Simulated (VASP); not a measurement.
# HfIr3 (Pm-3m) in VASP: a series of runs

The runs below take HfIr3 through single point, with r2SCAN.

Everything below comes from runs of VASP 6.6.1. Logs are shortened: lines on timing, memory, paths and dates and some standing lists are left out, and cuts for length are marked.

### Step 1. The cell of the first run

It takes space group Pm-3m (No. 221, cubic). The conventional cell has a = 4.019 Å, b = 4.019 Å, c = 4.019 Å, α = 90.00°, β = 90.00°, γ = 90.00°. Hf (site symmetry m-3m) has 12 Ir at 2.84 Å within 3.7 Å. Ir (site symmetry 4/mmm) has 4 Hf at 2.84 Å and 8 Ir at 2.84 Å within 3.7 Å.

### Step 2. Single point, r2SCAN (16.23 Å³/atom)

File POSCAR:

```
HfIr3
1.0
    4.0194752896      0.0000000000      0.0000000000
    0.0000000000      4.0194752896      0.0000000000
    0.0000000000      0.0000000000      4.0194752896
Hf Ir
1 3
Direct
    0.0000000000      0.0000000000      0.0000000000
    0.0000000000      0.5000000000      0.5000000000
    0.5000000000      0.0000000000      0.5000000000
    0.5000000000      0.5000000000      0.0000000000
```

File INCAR.step1:

```
PREC     = Accurate       # precision mode
ENCUT    = 520            # plane-wave cutoff, eV
ISMEAR   = 0              # smearing method
SIGMA    = 0.1            # smearing width, eV
LREAL    = F              # projectors in reciprocal space
LASPH    = T              # aspherical terms in the spheres
NELM     = 100            # most SCF steps
NBANDS   = 26             # bands
GGA      = PE             # functional
ALGO     = Normal         # electronic algorithm
EDIFF    = 1E-4           # SCF threshold, eV
LWAVE    = T              # write WAVECAR
LCHARG   = F              # write CHGCAR
```

File INCAR.step2:

```
PREC     = Accurate       # precision mode
ENCUT    = 520            # plane-wave cutoff, eV
EDIFF    = 1E-7           # SCF threshold, eV
ISMEAR   = 0              # smearing method
SIGMA    = 0.1            # smearing width, eV
LREAL    = F              # projectors in reciprocal space
LASPH    = T              # aspherical terms in the spheres
NELM     = 100            # most SCF steps
ALGO     = Normal         # electronic algorithm
ISIF     = 2              # what is computed and relaxed
LWAVE    = F              # write WAVECAR
LCHARG   = F              # write CHGCAR
METAGGA  = R2SCAN         # meta-GGA
LMIXTAU  = T            
NBANDS   = 26             # bands
ISTART   = 1
```

File KPOINTS:

```
Automatic mesh
0
Gamma
  12 12 12
```

Potentials or basis: VASP PAW PBE potentials, release 64 (Hf_pv, Ir).

The run is started by

```
$ cat potpaw_PBE.64/Hf_pv/POTCAR potpaw_PBE.64/Ir/POTCAR > POTCAR
$ cp INCAR.step1 INCAR
$ mpirun -np 1 vasp_std > vasp.out
$ cp INCAR.step2 INCAR
$ mpirun -np 1 vasp_std > vasp.out
```

OUTCAR:

```text
PREC = Accurate
   ENCUT = 520
   EDIFF = 1E-7
   ISMEAR = 0
   LREAL = F
   LASPH = T
   NELM = 100
   ISIF = 2
   METAGGA = R2SCAN
   ISTART = 1

 ion  position               nearest neighbor table
   1  0.000  0.000  0.000-   2 2.84   3 2.84   4 2.84   2 2.84   3 2.84   2 2.84   4 2.84   2 2.84
                             3 2.84   4 2.84   3 2.84   4 2.84
   2  0.000  0.500  0.500-   1 2.84   3 2.84   4 2.84   1 2.84   4 2.84   1 2.84   3 2.84   1 2.84
                             3 2.84   4 2.84   4 2.84   3 2.84
   3  0.500  0.000  0.500-   1 2.84   2 2.84   4 2.84   1 2.84   4 2.84   2 2.84   4 2.84   4 2.84
                             1 2.84   2 2.84   1 2.84   2 2.84
   4  0.500  0.500  0.000-   1 2.84   2 2.84   3 2.84   2 2.84   3 2.84   1 2.84   3 2.84   3 2.84
                             1 2.84   2 2.84   2 2.84   1 2.84

  LATTYP: Found a simple cubic cell.
 ALAT       =     4.0194752896

  Lattice vectors:

 A1 = (   4.0194752896,   0.0000000000,   0.0000000000)
 A2 = (   0.0000000000,   4.0194752896,   0.0000000000)
 A3 = (   0.0000000000,   0.0000000000,   4.0194752896)

Analysis of symmetry for initial positions (statically):
=====================================================================
 Subroutine PRICEL returns:
 Original cell was already a primitive cell.

 Routine SETGRP: Setting up the symmetry group for a
 simple cubic supercell.

 Subroutine GETGRP returns: Found 48 space group operations
 (whereof 48 operations were pure point group operations)
 out of a pool of 48 trial point group operations.

The static configuration has the point symmetry O_h .

Analysis of symmetry for dynamics (positions and initial velocities):
=====================================================================
 Subroutine PRICEL returns:
 Original cell was already a primitive cell.

 Routine SETGRP: Setting up the symmetry group for a
 simple cubic supercell.

 Subroutine GETGRP returns: Found 48 space group operations
 (whereof 48 operations were pure point group operations)
 out of a pool of 48 trial point group operations.

The dynamic configuration has the point symmetry O_h .

 Subroutine INISYM returns: Found 48 space group operations
 (whereof 48 operations are pure point group operations),
 and found     1 'primitive' translations

----------------------------------------------------------------------------------------

                                     Primitive cell

  volume of cell :      64.9394

  direct lattice vectors                    reciprocal lattice vectors
     4.019475290  0.000000000  0.000000000     0.248788692  0.000000000  0.000000000
     0.000000000  4.019475290  0.000000000     0.000000000  0.248788692  0.000000000
     0.000000000  0.000000000  4.019475290     0.000000000  0.000000000  0.248788692

  length of vectors
     4.019475290  4.019475290  4.019475290     0.248788692  0.248788692  0.248788692

  position of ions in fractional coordinates (direct lattice)
     0.000000000  0.000000000  0.000000000
     0.000000000  0.500000000  0.500000000
     0.500000000  0.000000000  0.500000000
     0.500000000  0.500000000  0.000000000

  ion indices of the primitive-cell ions
   primitive index   ion index
                 1           1
                 2           2
                 3           3
                 4           4

----------------------------------------------------------------------------------------

 KPOINTS: Automatic mesh

Automatic generation of k-mesh.
 Grid dimensions read from file:
 generate k-points for:   12   12   12

 Generating k-lattice:

  Cartesian coordinates                     Fractional coordinates (reciprocal lattice)
     0.020732391  0.000000000  0.000000000     0.083333333  0.000000000  0.000000000
     0.000000000  0.020732391  0.000000000     0.000000000  0.083333333  0.000000000
     0.000000000  0.000000000  0.020732391     0.000000000  0.000000000  0.083333333

  Length of vectors
     0.020732391  0.020732391  0.020732391

  Shift w.r.t. Gamma in fractional coordinates (k-lattice)
     0.000000000  0.000000000  0.000000000

 Subroutine IBZKPT returns following result:
 ===========================================

 Found     84 irreducible k-points:

 Following reciprocal coordinates:
            Coordinates               Weight
  0.000000  0.000000  0.000000      1.000000
  0.083333  0.000000  0.000000      6.000000
  0.166667  0.000000  0.000000      6.000000
  0.250000  0.000000  0.000000      6.000000
  0.333333  0.000000  0.000000      6.000000
  0.416667  0.000000  0.000000      6.000000
[... 16 lines left out ...]
  0.333333  0.333333  0.000000     12.000000
  0.416667  0.333333  0.000000     24.000000
 [... further k-points ...]
   k-points           NKPTS =     84   k-points in BZ     NKDIM =     84   number of bands    NBANDS=     26
   number of dos      NEDOS =    301   number of ions     NIONS =      4
   total plane-waves  NPLWV =  27000
   dimension x,y,z NGX =    30 NGY =   30 NGZ =   30
   dimension x,y,z NGXF=    60 NGYF=   60 NGZF=   60
   ions per type =               1   3
   NGX,Y,Z   is equivalent  to a cutoff of  12.41, 12.41, 12.41 a.u.
   NGXF,Y,Z  is equivalent  to a cutoff of  24.82, 24.82, 24.82 a.u.
 SYSTEM =  unknown system
   PREC   = accura    normal or accurate (medium, high low for compatibility)
   ISTART =      1    job   : 0-new  1-cont  2-samecut
   ICHARG =      0    charge: 1-file 2-atom 10-const
   ISPIN  =      1    spin polarized calculation?
   LNONCOLLINEAR =      F non collinear calculations
   LSORBIT =      F    spin-orbit coupling
   LASPH  =      T    aspherical Exc in radial PAW
   ENCUT  =  520.0 eV  38.22 Ry    6.18 a.u.   7.47  7.47  7.47*2*pi/ulx,y,z
   NELM   =    100;   NELMIN=  2; NELMDL=  0     # of ELM steps
   EDIFF  = 0.1E-06   stopping-criterion for ELM
   LREAL  =      F    real-space projection
   EDIFFG = 0.1E-05   stopping-criterion for IOM
   NSW    =      0    number of steps for IOM
   IBRION =     -1    ionic relax: 0-MD 1-quasi-New 2-CG
   NFREE  =      0    steps in history (QN), initial steepest desc. (CG)
   ISIF   =      2    stress and relaxation
   ISYM   =      2    0-nonsym 1-usesym 2-fastsym
   POTIM  = 0.5000    time-step for ionic-motion
   TEBEG  =    0.0;   TEEND  =   0.0 temperature during run
   PSTRESS=    0.0 pullay stress
   NELECT =      37.0000    total number of electrons
   NUPDOWN=      -1.0000    fix difference up-down
   EMIN   =  10.00;   EMAX   =-10.00  energy-range for DOS
   EFERMI =   0.00;   METHOD = LEGACY
   ISMEAR =     0;   SIGMA  =   0.10  broadening in eV -4-tet -1-fermi 0-gaus
   EFERMI_NEDOS =   21; number of points for ismear=-14 and -15
   IALGO  =     38    algorithm
   IMIX   =      4    mixing-type and parameters
     AMIX     =   0.40;   BMIX     =  1.00
     AMIX_MAG =   1.60;   BMIX_MAG =  1.00
  volume/ion in A,a.u.               =      16.23       109.56
  Fermi-wavevector in a.u.,A,eV,Ry     =   1.357186  2.564710 25.061304  1.841954
  Thomas-Fermi vector in A             =   2.484126
   LORBIT       =      0    0 simple, 1 ext, 2 COOP (PROOUT), +10 PAW based schemes
   METAGGA = R2SCAN    functional components
   LHFCALC =     F    Hartree Fock is set to
   AEXX    =    0.0000 exact exchange contribution
   IVDW    =     0    specifies the selected vdW correction
   LEPSILON=     F    determine dielectric tensor
   LRPA    =     F    only Hartree local field effects (RPA)
 non-spin polarized calculation
 Gauss-broadening in eV      SIGMA  =   0.10
  energy-cutoff  :      520.00
  volume of cell :       64.94
 maximum number of plane-waves:      1777
 NGX is ok and might be reduce to    30
   NGX = 15   NGY = 15   NGZ = 15

 number of electron      37.0000005 magnetization

 Free energy of the ion-electron system (eV)
  ---------------------------------------------------
  ext. energy  EPLUGINS =         0.00000000
  ---------------------------------------------------
  free energy    TOTEN  =      -205.64155756 eV

  energy without entropy =     -205.62678187  energy(sigma->0) =     -205.63416972

 E-fermi :   7.3466     XC(G=0): -14.2528

 val. band max:        7.3379473980   @ k =   0.2500   0.2500   0.0000
 cond. band min:       7.3502011686   @ k =   0.2500   0.0000   0.0000
 fundamental gap:      0.0122537706
 Fermi energy:         7.3465930107

 k-point     1 :       0.0000    0.0000    0.0000
  band No.  band energies     occupation
      1     -23.9478      2.00000
      2     -23.9478      2.00000
      3     -23.9478      2.00000
      4      -2.0368      2.00000
      5       1.3489      2.00000
      6       1.3489      2.00000
[... 18 lines left out ...]
     25      13.8440      0.00000
     26      13.8440      0.00000

 k-point     2 :       0.0833    0.0000    0.0000
  band No.  band energies     occupation
      1     -23.9522      2.00000
      2     -23.9485      2.00000
      3     -23.9485      2.00000
      4      -1.9365      2.00000
      5       1.3894      2.00000
      6       1.4231      2.00000
[... 18 lines left out ...]
     25      13.8308      0.00000
     26      13.8642      0.00000

 k-point     3 :       0.1667    0.0000    0.0000
  band No.  band energies     occupation
      1     -23.9641      2.00000
      2     -23.9504      2.00000
      3     -23.9504      2.00000
      4      -1.6407      2.00000
      5       1.4915      2.00000
      6       1.6210      2.00000
[... 18 lines left out ...]
     25      13.7815      0.00000
     26      14.1443      0.00000

 k-point     4 :       0.2500    0.0000    0.0000
  band No.  band energies     occupation
      1     -23.9803      2.00000
      2     -23.9529      2.00000
      3     -23.9529      2.00000
      4      -1.1656      2.00000
      5       1.6085      2.00000
      6       1.9178      2.00000
[... 18 lines left out ...]
     25      13.7260      0.00000
     26      14.8454      0.00000
[... 496 lines left out ...]
      1     -24.0038      2.00000
      2     -23.9765      2.00000
      3     -23.9624      2.00000
      4       1.2912      2.00000
      5       1.6835      2.00000
      6       3.1398      2.00000
[... 18 lines left out ...]
     25      11.7186      0.00000
     26      14.3745      0.00000

 k-point    23 :       0.3333    0.3333    0.0000
  band No.  band energies     occupation
      1     -23.9934      2.00000
      2     -23.9834      2.00000
      3     -23.9623      2.00000
      4       0.6537      2.00000
      5       2.6730      2.00000
      6       2.7140      2.00000
[... 18 lines left out ...]
     25      11.6472      0.00000
     26      13.9107      0.00000

 k-point    24 :       0.4167    0.3333    0.0000
  band No.  band energies     occupation
      1     -23.9972      2.00000
      2     -23.9857      2.00000
      3     -23.9640      2.00000
      4       1.2279      2.00000
      5       2.4283      2.00000
      6       2.9683      2.00000
[... 18 lines left out ...]
     25      11.4277      0.00000
     26      13.9494      0.00000

 [... further k-points ...]
[... 5 lines left out ...]
  --------------------------------------------------------------------------------------
  -------------------------------------------------------------------------------------
  Total       -6.2213705     -6.2213705     -6.2213705     -0.0000000      0.0000000      0.0000000
  in kB     -153.4929944   -153.4929944   -153.4929944     -0.0000000      0.0000000      0.0000000
  external PRESSURE =    -153.4929944 kB  Pullay stress =       0.0000000 kB

 VOLUME and BASIS-vectors are now :
 -----------------------------------------------------------------------------
  energy-cutoff  :      520.00
  volume of cell :       64.94
      direct lattice vectors                 reciprocal lattice vectors
     4.019475290  0.000000000  0.000000000     0.248788692  0.000000000  0.000000000
     0.000000000  4.019475290  0.000000000     0.000000000  0.248788692  0.000000000
     0.000000000  0.000000000  4.019475290     0.000000000  0.000000000  0.248788692

 POSITION                                       TOTAL-FORCE (eV/Angst)
 -----------------------------------------------------------------------------------
      0.00000      0.00000      0.00000         0.000000      0.000000      0.000000
      0.00000      2.00974      2.00974         0.000000      0.000000      0.000000
      2.00974      0.00000      2.00974         0.000000      0.000000      0.000000
      2.00974      2.00974      0.00000         0.000000      0.000000      0.000000
 -----------------------------------------------------------------------------------
    total drift:                                0.000000      0.000000     -0.000000

  FREE ENERGIE OF THE ION-ELECTRON SYSTEM (eV)
  ---------------------------------------------------
  free  energy   TOTEN  =      -205.6415575641 eV

  energy  without entropy=     -205.6267818730  energy(sigma->0) =     -205.63416972
```

Run time: 4.7 min. Hardware: 1 thread of Intel Xeon 6975P-C (Granite Rapids), shared host; peak memory 0.27 GiB.

Results:

| Item | Value |
| --- | --- |
| Free energy | -205.6416 eV |
| Pressure | -15.3 GPa |
| Band gap on the k mesh | zero (an odd number of electrons rules out a gap without spin polarisation) |

Levels at points of the mesh, in eV from the Fermi level:
```tsv
k point	band 17	band 18	band 19	band 20	band 21	band 22
(0.00, 0.00, 0.00)	1.85	1.85	1.85	2.81	2.81	2.81
(0.50, 0.00, 0.00)	-1.02	-1.02	0.28	1.86	2.12	2.12
(0.50, 0.50, 0.00)	-1.53	-1.42	-0.76	-0.51	3.01	3.01
(0.50, 0.50, 0.50)	0.69	0.69	0.69	1.34	1.34	1.34
```

Caveat: the cell stands under tension; the PAW data sets were made with another functional, which shifts forces and pressure a little; spin-orbit coupling is left out, which moves the levels of the heavy elements.

(Continued in part 2 of 2.)
